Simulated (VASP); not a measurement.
# MnSb: structure and properties in VASP, part 2 of 6

Aim: relax MnSb, then compute properties on the relaxed cell. The start is a cell from a database of measured crystal structures.

VASP 6.6.1, plane waves and PAW; the level of theory is named at each step.

So far, largest spin moment in the PAW sphere (μB): step 2 (magnetic order: ferromagnetic) 3.77; step 3 (magnetic order: antiferromagnetic within the cell) 3.76.

### 4. Magnetic order: antiferromagnetic, q = (0, 0, 1/2)

Level of this step: SCAN, spin-polarised from an antiferromagnetic start; plane waves and PAW (Mn_pv, Sb) (VASP).

System of this step: MnSb. It takes space group P6_3/mmc (No. 194, hexagonal). Conventional cell: a = 4.120 Å, b = 4.120 Å, c = 5.784 Å, α = 90.00°, β = 90.00°, γ = 120.00°. Mn has 6 Sb at 2.78 Å and 2 Mn at 2.89 Å nearest. Sb has 6 Mn at 2.78 Å nearest. Farther neighbours are not listed.

Next, a pattern with opposite moments, which needs a doubled cell; q is given in the reciprocal vectors of the primitive cell.

INCAR

```
SYSTEM = MnSb
PREC = Accurate
ENCUT = 400
EDIFF = 1E-06
NELM = 100
ISMEAR = 0
SIGMA = 0.05
LREAL = .FALSE.
ALGO = Normal
METAGGA = SCAN
LASPH = .TRUE.
NBANDS = 48
ISPIN = 2
MAGMOM = 4 -4 4 -4 0 0 0 0
LMAXMIX = 4
LORBIT = 11
LWAVE = .FALSE.
LCHARG = .FALSE.
KPAR = 8
ISIF = 2
```

POSCAR

```
MnSb
1.0
    4.1200000000      0.0000000000      0.0000000000
   -2.0600000000      3.5680246636      0.0000000000
    0.0000000000      0.0000000000     11.5680000000
Mn Sb
4 4
Direct
    0.0000000000      0.0000000000      0.0000000000
    0.0000000000      0.0000000000      0.5000000000
    0.0000000000      0.0000000000      0.2500000000
    0.0000000000      0.0000000000      0.7500000000
    0.3333333333      0.6666666667      0.1250000000
    0.3333333333      0.6666666667      0.6250000000
    0.6666666667      0.3333333333      0.3750000000
    0.6666666667      0.3333333333      0.8750000000
```

KPOINTS

```
Automatic mesh
0
Gamma
6 6 2
0 0 0
```

PAW data sets: Mn_pv and Sb (PBE family, release 64).

Run with:

```sh
$ mpirun -np 8 vasp_std
```

What it wrote:

```text
[banner, memory and clock lines left out]
running    8 mpi-ranks, on    1 nodes
 distrk:  each k-point on    1 cores,    8 groups
 distr:  one band on    1 cores,    1 groups

 POSCAR found type information on POSCAR MnSb
 POSCAR found :  2 types and       8 ions
 [... a notice as in an earlier step ...]

 [... a notice as in an earlier step ...]

 LDA part: xc-table for (None), standard interpolation
 POSCAR, INCAR and KPOINTS ok, starting setup
 FFT: planning ... GRIDC
 FFT: planning ... GRID_SOFT
 FFT: planning ... GRID
 WAVECAR not read
 entering main loop
       N       E                     dE             d eps       ncg     rms          rms(c)
DAV:   1     0.496198403100E+03    0.49620E+03   -0.33972E+04  3136   0.130E+03
DAV:   2    -0.185412428808E+03   -0.68161E+03   -0.65516E+03  2944   0.401E+02
DAV:   3    -0.235961356248E+03   -0.50549E+02   -0.48937E+02  3288   0.118E+02
DAV:   4    -0.237600670486E+03   -0.16393E+01   -0.16308E+01  3176   0.202E+01
DAV:   5    -0.237631639122E+03   -0.30969E-01   -0.30963E-01  3168   0.341E+00    0.211E+01
DAV:   6    -0.226758360141E+03    0.10873E+02   -0.76360E+01  3288   0.702E+01    0.263E+01
DAV:   7    -0.223721528199E+03    0.30368E+01   -0.18342E+01  3144   0.345E+01    0.794E+00
DAV:   8    -0.224233734791E+03   -0.51221E+00   -0.28603E+00  3216   0.795E+00    0.510E+00
DAV:   9    -0.224184249192E+03    0.49486E-01   -0.13098E+00  3000   0.830E+00    0.342E+00
DAV:  10    -0.224259444625E+03   -0.75195E-01   -0.25240E-01  2880   0.343E+00    0.174E+00
DAV:  11    -0.224303139304E+03   -0.43695E-01   -0.11036E-01  3088   0.221E+00    0.520E-01
DAV:  12    -0.224305432089E+03   -0.22928E-02   -0.12737E-02  3160   0.628E-01    0.368E-01
DAV:  13    -0.224305746423E+03   -0.31433E-03   -0.14722E-03  3168   0.201E-01    0.268E-01
DAV:  14    -0.224305763106E+03   -0.16683E-04   -0.12649E-03  3064   0.196E-01    0.106E-01
DAV:  15    -0.224305648115E+03    0.11499E-03   -0.40295E-04  2832   0.112E-01    0.396E-02
DAV:  16    -0.224305612024E+03    0.36090E-04   -0.90487E-05  3048   0.458E-02    0.977E-03
DAV:  17    -0.224305591130E+03    0.20895E-04   -0.18532E-05  2632   0.207E-02    0.834E-03
DAV:  18    -0.224305597206E+03   -0.60764E-05   -0.53517E-06  2712   0.109E-02    0.536E-03
DAV:  19    -0.224305591222E+03    0.59840E-05   -0.22321E-06  2560   0.739E-03    0.197E-03
DAV:  20    -0.224305592759E+03   -0.15371E-05   -0.47273E-07  1584   0.340E-03    0.606E-04
DAV:  21    -0.224305594792E+03   -0.20331E-05   -0.87945E-08  1512   0.147E-03    0.391E-04
DAV:  22    -0.224305594311E+03    0.48164E-06   -0.19896E-08  1496   0.708E-04
   1 F= -.22430559E+03 E0= -.22430264E+03  d E =-.590555E-02  mag=     0.0000
```

Elapsed: 1.8 min, on 8 MPI ranks of AMD EPYC 9R45, shared host; peak memory 2.9 GiB; 14 min of CPU time.

OUTCAR, selected parts (step 4):

```text
  LATTYP: Found a hexagonal cell.
 ALAT       =     4.1200000000
 C/A-ratio  =     2.8077669903

 Found     14 irreducible k-points:

   k-points           NKPTS =     14   k-points in BZ     NKDIM =     14   number of bands    NBANDS=     48

   dimension x,y,z NGX =    28 NGY =   28 NGZ =   80
   dimension x,y,z NGXF=    56 NGYF=   56 NGZF=  160

   ENCUT  =  400.0 eV  29.40 Ry    5.42 a.u.   6.72  6.72 18.86*2*pi/ulx,y,z

   NELECT =      72.0000    total number of electrons

 E-fermi :   7.8979

 spin component 1
 k-point     1 :       0.0000    0.0000    0.0000
  band No.  band energies     occupation
    ...
     29       5.7260      1.00000
     30       5.9627      1.00000
     31       6.7355      1.00000
     32       7.2621      1.00000
     33       7.2622      1.00000
     34       8.2220      0.00000
     35       8.2221      0.00000
     36       8.5427      0.00000
     37       8.5428      0.00000
     38       8.5464      0.00000
    ...

 k-point     2 :       0.1667    0.0000    0.0000
  band No.  band energies     occupation
    ...
     31       5.9609      1.00000
     32       6.6835      1.00000
     33       7.1834      1.00000
     34       7.2106      1.00000
     35       7.4752      1.00000
     36       7.9642      0.03041
     37       8.4898      0.00000
     38       8.7130      0.00000
     39       8.7263      0.00000
     40       9.2384      0.00000
    ...

 k-point     3 :       0.3333   -0.0000    0.0000
  band No.  band energies     occupation
    ...
     32       5.7620      1.00000
     33       6.0967      1.00000
     34       6.6505      1.00000
     35       6.9542      1.00000
     36       7.4439      1.00000
     37       8.2606      0.00000
     38       8.4319      0.00000
     39       8.5157      0.00000
     40       9.2241      0.00000
     41       9.3529      0.00000
    ...

 k-point     4 :       0.5000   -0.0000    0.0000
  band No.  band energies     occupation
    ...
     32       5.3590      1.00000
     33       5.5612      1.00000
     34       5.6539      1.00000
     35       6.8107      1.00000
     36       7.2828      1.00000
     37       8.2697      0.00000
     38       8.2790      0.00000
     39       8.5047      0.00000
     40       9.1484      0.00000
     41       9.2932      0.00000
    ...

  Total       -0.9004375     -0.9004375     -1.7872097      0.0000000     -0.0000000      0.0000000
  in kB       -8.4836122     -8.4836122    -16.8384746      0.0000000     -0.0000000      0.0000000
  external PRESSURE =     -11.2685663 kB  Pullay stress =       0.0000000 kB

  energy-cutoff  :      400.00
  volume of cell :      170.05
      direct lattice vectors                 reciprocal lattice vectors
     4.120000000  0.000000000  0.000000000     0.242718447  0.140133560  0.000000000
    -2.060000000  3.568024664  0.000000000     0.000000000  0.280267121  0.000000000
     0.000000000  0.000000000 11.568000000     0.000000000  0.000000000  0.086445367

 POSITION                                       TOTAL-FORCE (eV/Angst)
 -----------------------------------------------------------------------------------
      0.00000      0.00000      0.00000        -0.000000     -0.000000     -0.319345
      0.00000      0.00000      5.78400        -0.000000     -0.000000     -0.319345
      0.00000      0.00000      2.89200        -0.000000     -0.000000      0.319345
      0.00000      0.00000      8.67600        -0.000000     -0.000000      0.319345
     -0.00000      2.37868      1.44600         0.000000      0.000000      0.000000
     -0.00000      2.37868      7.23000        -0.000000      0.000000      0.000000
      2.06000      1.18934      4.33800         0.000000     -0.000000      0.000000
      2.06000      1.18934     10.12200         0.000000     -0.000000      0.000000
 -----------------------------------------------------------------------------------
    total drift:                                0.000004     -0.000002     -0.000000

  FREE ENERGIE OF THE ION-ELECTRON SYSTEM (eV)
  ---------------------------------------------------
  free  energy   TOTEN  =      -224.3055943106 eV

  energy  without entropy=     -224.2996887655  energy(sigma->0) =     -224.30264154

 total charge
# of ion       s       p       d       tot
------------------------------------------
    1        0.302   6.236   4.966  11.505
    2        0.302   6.236   4.966  11.505
    3        0.302   6.236   4.966  11.505
    4        0.302   6.236   4.966  11.505
    5        1.137   1.285   0.042   2.465
    6        1.137   1.285   0.042   2.465
    7        1.118   1.320   0.039   2.476
    8        1.118   1.320   0.039   2.476
--------------------------------------------------
tot          5.718  30.155  20.028  55.901

 magnetization (x)
# of ion       s       p       d       tot
------------------------------------------
    1        0.055   0.051   3.688   3.793
    2       -0.055  -0.051  -3.688  -3.793
    3        0.055   0.051   3.688   3.793
    4       -0.055  -0.051  -3.688  -3.793
    5        0.023  -0.178   0.005  -0.150
    6       -0.023   0.178  -0.005   0.150
    7        0.000   0.000   0.000   0.000
    8        0.000   0.000   0.000   0.000
--------------------------------------------------
tot          0.000   0.000   0.000   0.000

[... 2 parts as in an earlier step ...]

[... 6 further parts left out ...]
```

This step gave:

```
SCF cycles              : 22
electrons               : 72
bands                   : 48
irreducible k-points    : 14
symmetry operations     : 12
free energy (TOTEN)     : -224.3056 eV
energy at zero smearing : -224.3026 eV
Fermi energy            : 7.898 eV
pressure                : -1.127 GPa
```

Spin moment in the PAW sphere by atom:

| atom | spin moment in the PAW sphere (μB) |
| --- | --- |
| Mn1 | 3.79 |
| Mn2 | -3.79 |
| Mn3 | 3.79 |
| Mn4 | -3.79 |
| Sb5 | -0.15 |
| Sb6 | 0.15 |
| Sb7 | 0.00 |
| Sb8 | 0.00 |

Force by atom:

| atom | x (eV/Å) | y (eV/Å) | z (eV/Å) | size |
| --- | --- | --- | --- | --- |
| Mn1 | 0.000 | 0.000 | -0.319 | 0.319 |
| Mn2 | 0.000 | 0.000 | -0.319 | 0.319 |
| Mn3 | 0.000 | 0.000 | 0.319 | 0.319 |
| Mn4 | 0.000 | 0.000 | 0.319 | 0.319 |
| Sb5 | 0.000 | 0.000 | 0.000 | 0.000 |
| Sb6 | 0.000 | 0.000 | 0.000 | 0.000 |
| Sb7 | 0.000 | 0.000 | 0.000 | 0.000 |
| Sb8 | 0.000 | 0.000 | 0.000 | 0.000 |

The energy lies +31.0 meV an atom from the first pattern. The run ends antiferromagnetic with a largest moment of 3.79 μB, and the mesh shows no gap.

### 5. Magnetic order: antiferromagnetic, q = (1/2, 1/2, 1/2)

Next, a pattern with opposite moments, which needs a doubled cell; q is given in the reciprocal vectors of the primitive cell.

INCAR is that of step 4.

POSCAR

```
MnSb
1.0
    8.2400000000      0.0000000000      0.0000000000
    2.0600000000      3.5680246636      0.0000000000
    4.1200000000      0.0000000000      5.7840000000
Mn Sb
4 4
Direct
    0.0000000000      0.0000000000      0.0000000000
    0.5000000000      0.0000000000      0.0000000000
    0.7500000000      0.0000000000      0.5000000000
    0.2500000000      0.0000000000      0.5000000000
    0.7083333333      0.6666666667      0.2500000000
    0.2083333333      0.6666666667      0.2500000000
    0.7916666667      0.3333333333      0.7500000000
    0.2916666667      0.3333333333      0.7500000000
```

KPOINTS

```
Automatic mesh
0
Gamma
6 6 6
0 0 0
```

Run with:

```sh
$ mpirun -np 8 vasp_std
```

What it wrote:

```text
[... set-up lines as in an earlier step ...]
 entering main loop
       N       E                     dE             d eps       ncg     rms          rms(c)
DAV:   1     0.492563762832E+03    0.49256E+03   -0.33939E+04 10392   0.130E+03
DAV:   2    -0.184267930854E+03   -0.67683E+03   -0.65003E+03  9600   0.400E+02
DAV:   3    -0.235517266153E+03   -0.51249E+02   -0.49447E+02 10968   0.118E+02
DAV:   4    -0.237254373805E+03   -0.17371E+01   -0.17285E+01 10272   0.205E+01
DAV:   5    -0.237289782550E+03   -0.35409E-01   -0.35402E-01 10744   0.352E+00    0.211E+01
DAV:   6    -0.226650373662E+03    0.10639E+02   -0.77508E+01 10696   0.717E+01    0.269E+01
DAV:   7    -0.223441466869E+03    0.32089E+01   -0.20578E+01 10272   0.375E+01    0.843E+00
DAV:   8    -0.224021671502E+03   -0.58020E+00   -0.30462E+00 10464   0.787E+00    0.521E+00
DAV:   9    -0.223935914601E+03    0.85757E-01   -0.11680E+00  9920   0.808E+00    0.329E+00
DAV:  10    -0.224017868769E+03   -0.81954E-01   -0.28143E-01  9496   0.342E+00    0.154E+00
DAV:  11    -0.224048770835E+03   -0.30902E-01   -0.70887E-02 10064   0.159E+00    0.544E-01
DAV:  12    -0.224051564469E+03   -0.27936E-02   -0.86200E-03 10320   0.464E-01    0.330E-01
DAV:  13    -0.224052204047E+03   -0.63958E-03   -0.12883E-03 10880   0.201E-01    0.211E-01
DAV:  14    -0.224052227863E+03   -0.23816E-04   -0.96479E-04  9368   0.160E-01    0.934E-02
DAV:  15    -0.224052175047E+03    0.52816E-04   -0.57097E-04  9128   0.135E-01    0.232E-02
DAV:  16    -0.224052166212E+03    0.88356E-05   -0.77514E-05  8560   0.439E-02    0.848E-03
DAV:  17    -0.224052159166E+03    0.70458E-05   -0.93729E-06  9464   0.163E-02    0.492E-03
DAV:  18    -0.224052169017E+03   -0.98508E-05   -0.25107E-06  8184   0.855E-03    0.379E-03
DAV:  19    -0.224052168228E+03    0.78938E-06   -0.70806E-07  4832   0.496E-03
   1 F= -.22405217E+03 E0= -.22404939E+03  d E =-.554913E-02  mag=     0.0000
```

It took 4.7 min on 8 MPI ranks; peak memory 4.5 GiB; 37 min of CPU time.

From OUTCAR (step 5):

```text
   k-points           NKPTS =     46   k-points in BZ     NKDIM =     46   number of bands    NBANDS=     48

   ENCUT  =  400.0 eV  29.40 Ry    5.42 a.u.  13.44  6.72 11.58*2*pi/ulx,y,z

   NELECT =      72.0000    total number of electrons

 E-fermi :   7.7707

 spin component 1
 k-point     1 :       0.0000    0.0000    0.0000
  band No.  band energies     occupation
    ...
     30       5.6573      1.00000
     31       5.8661      1.00000
     32       6.7753      1.00000
     33       7.1944      1.00000
     34       7.7478      0.74128
     35       7.9812      0.00000
     36       8.1920      0.00000
     37       8.2238      0.00000
     38       8.6187      0.00000
     39       9.0164      0.00000
    ...

 k-point     2 :       0.1667    0.0000   -0.0000
  band No.  band energies     occupation
    ...
     31       5.8731      1.00000
     32       6.7143      1.00000
     33       6.9238      1.00000
     34       7.4675      1.00000
     35       7.5401      1.00000
     36       8.1106      0.00000
     37       8.3598      0.00000
     38       8.6996      0.00000
     39       9.0727      0.00000
     40       9.2175      0.00000
    ...

  Total       -0.4833491     -0.2669402      0.0636080      0.1874155      0.0000000     -0.0000000
  in kB       -4.5539487     -2.5150191      0.5992922      1.7657648      0.0000000     -0.0000000
  external PRESSURE =      -2.1565585 kB  Pullay stress =       0.0000000 kB

 POSITION                                       TOTAL-FORCE (eV/Angst)
 -----------------------------------------------------------------------------------
      0.00000      0.00000      0.00000        -0.157066      0.090682     -0.120112
      4.12000      0.00000      0.00000        -0.157066      0.090682     -0.120112
      8.24000      0.00000      2.89200        -0.157066      0.090682      0.120112
      4.12000      0.00000      2.89200        -0.157066      0.090682      0.120112
      8.24000      2.37868      1.44600         0.083134     -0.047997      0.000000
      4.12000      2.37868      1.44600         0.083134     -0.047997      0.000000
     10.30000      1.18934      4.33800         0.230999     -0.133368      0.000000
      6.18000      1.18934      4.33800         0.230999     -0.133368      0.000000
 -----------------------------------------------------------------------------------
    total drift:                                0.012687     -0.008554     -0.000695

  FREE ENERGIE OF THE ION-ELECTRON SYSTEM (eV)
  ---------------------------------------------------
  free  energy   TOTEN  =      -224.0521682275 eV

  energy  without entropy=     -224.0466190983  energy(sigma->0) =     -224.04939366

 magnetization (x)
# of ion       s       p       d       tot
------------------------------------------
    1        0.041   0.034   3.694   3.769
    2       -0.041  -0.034  -3.694  -3.769
    3        0.041   0.034   3.694   3.769
    4       -0.041  -0.034  -3.694  -3.769
    5        0.004  -0.070   0.002  -0.064
    6       -0.004   0.070  -0.002   0.064
    7        0.000   0.000   0.000   0.000
    8        0.000   0.000   0.000   0.000
--------------------------------------------------
tot          0.000   0.000  -0.000  -0.000

[... 15 further parts left out ...]
```

This step gave:

| Quantity | Value |
| --- | --- |
| SCF cycles | 19 |
| irreducible k-points | 46 |
| symmetry operations | 4 |
| free energy (TOTEN) | -224.0522 eV |
| energy at zero smearing | -224.0494 eV |
| Fermi energy | 7.771 eV |
| pressure | -0.2157 GPa |

Spin moment in the PAW sphere by atom:

| atom | spin moment in the PAW sphere (μB) |
| --- | --- |
| Mn1 | 3.77 |
| Mn2 | -3.77 |
| Mn3 | 3.77 |
| Mn4 | -3.77 |
| Sb5 | -0.06 |
| Sb6 | 0.06 |
| Sb7 | 0.00 |
| Sb8 | 0.00 |

Force by atom:

| atom | x (eV/Å) | y (eV/Å) | z (eV/Å) | size |
| --- | --- | --- | --- | --- |
| Mn1 | -0.157 | 0.091 | -0.120 | 0.218 |
| Mn2 | -0.157 | 0.091 | -0.120 | 0.218 |
| Mn3 | -0.157 | 0.091 | 0.120 | 0.218 |
| Mn4 | -0.157 | 0.091 | 0.120 | 0.218 |
| Sb5 | 0.083 | -0.048 | 0.000 | 0.096 |
| Sb6 | 0.083 | -0.048 | 0.000 | 0.096 |
| Sb7 | 0.231 | -0.133 | 0.000 | 0.267 |
| Sb8 | 0.231 | -0.133 | 0.000 | 0.267 |

The energy lies +62.7 meV an atom from the first pattern. The run ends antiferromagnetic with a largest moment of 3.77 μB, and the mesh shows no gap.

(Part 2 of 6 ends here.)

[Lines on the potential files, build, host, timing and source positions are cut from VASP's logs without a mark.]

[Logs are printed without paths, hosts, clocks, repeated set-up lines and the standing remarks that a program may print on its own settings, such as how far it seeks lower states.]

[Hosts, paths, dates, database ids (printed as entryN), source tags and the programs' standing remarks are cut or masked in the printed files.]

[A measured line is paired with the nearest computed mode of its activity, which favours agreement.]

[In band tables of VASP the shares of atoms and orbitals are scaled to a sum of 1 inside the atoms' spheres.]
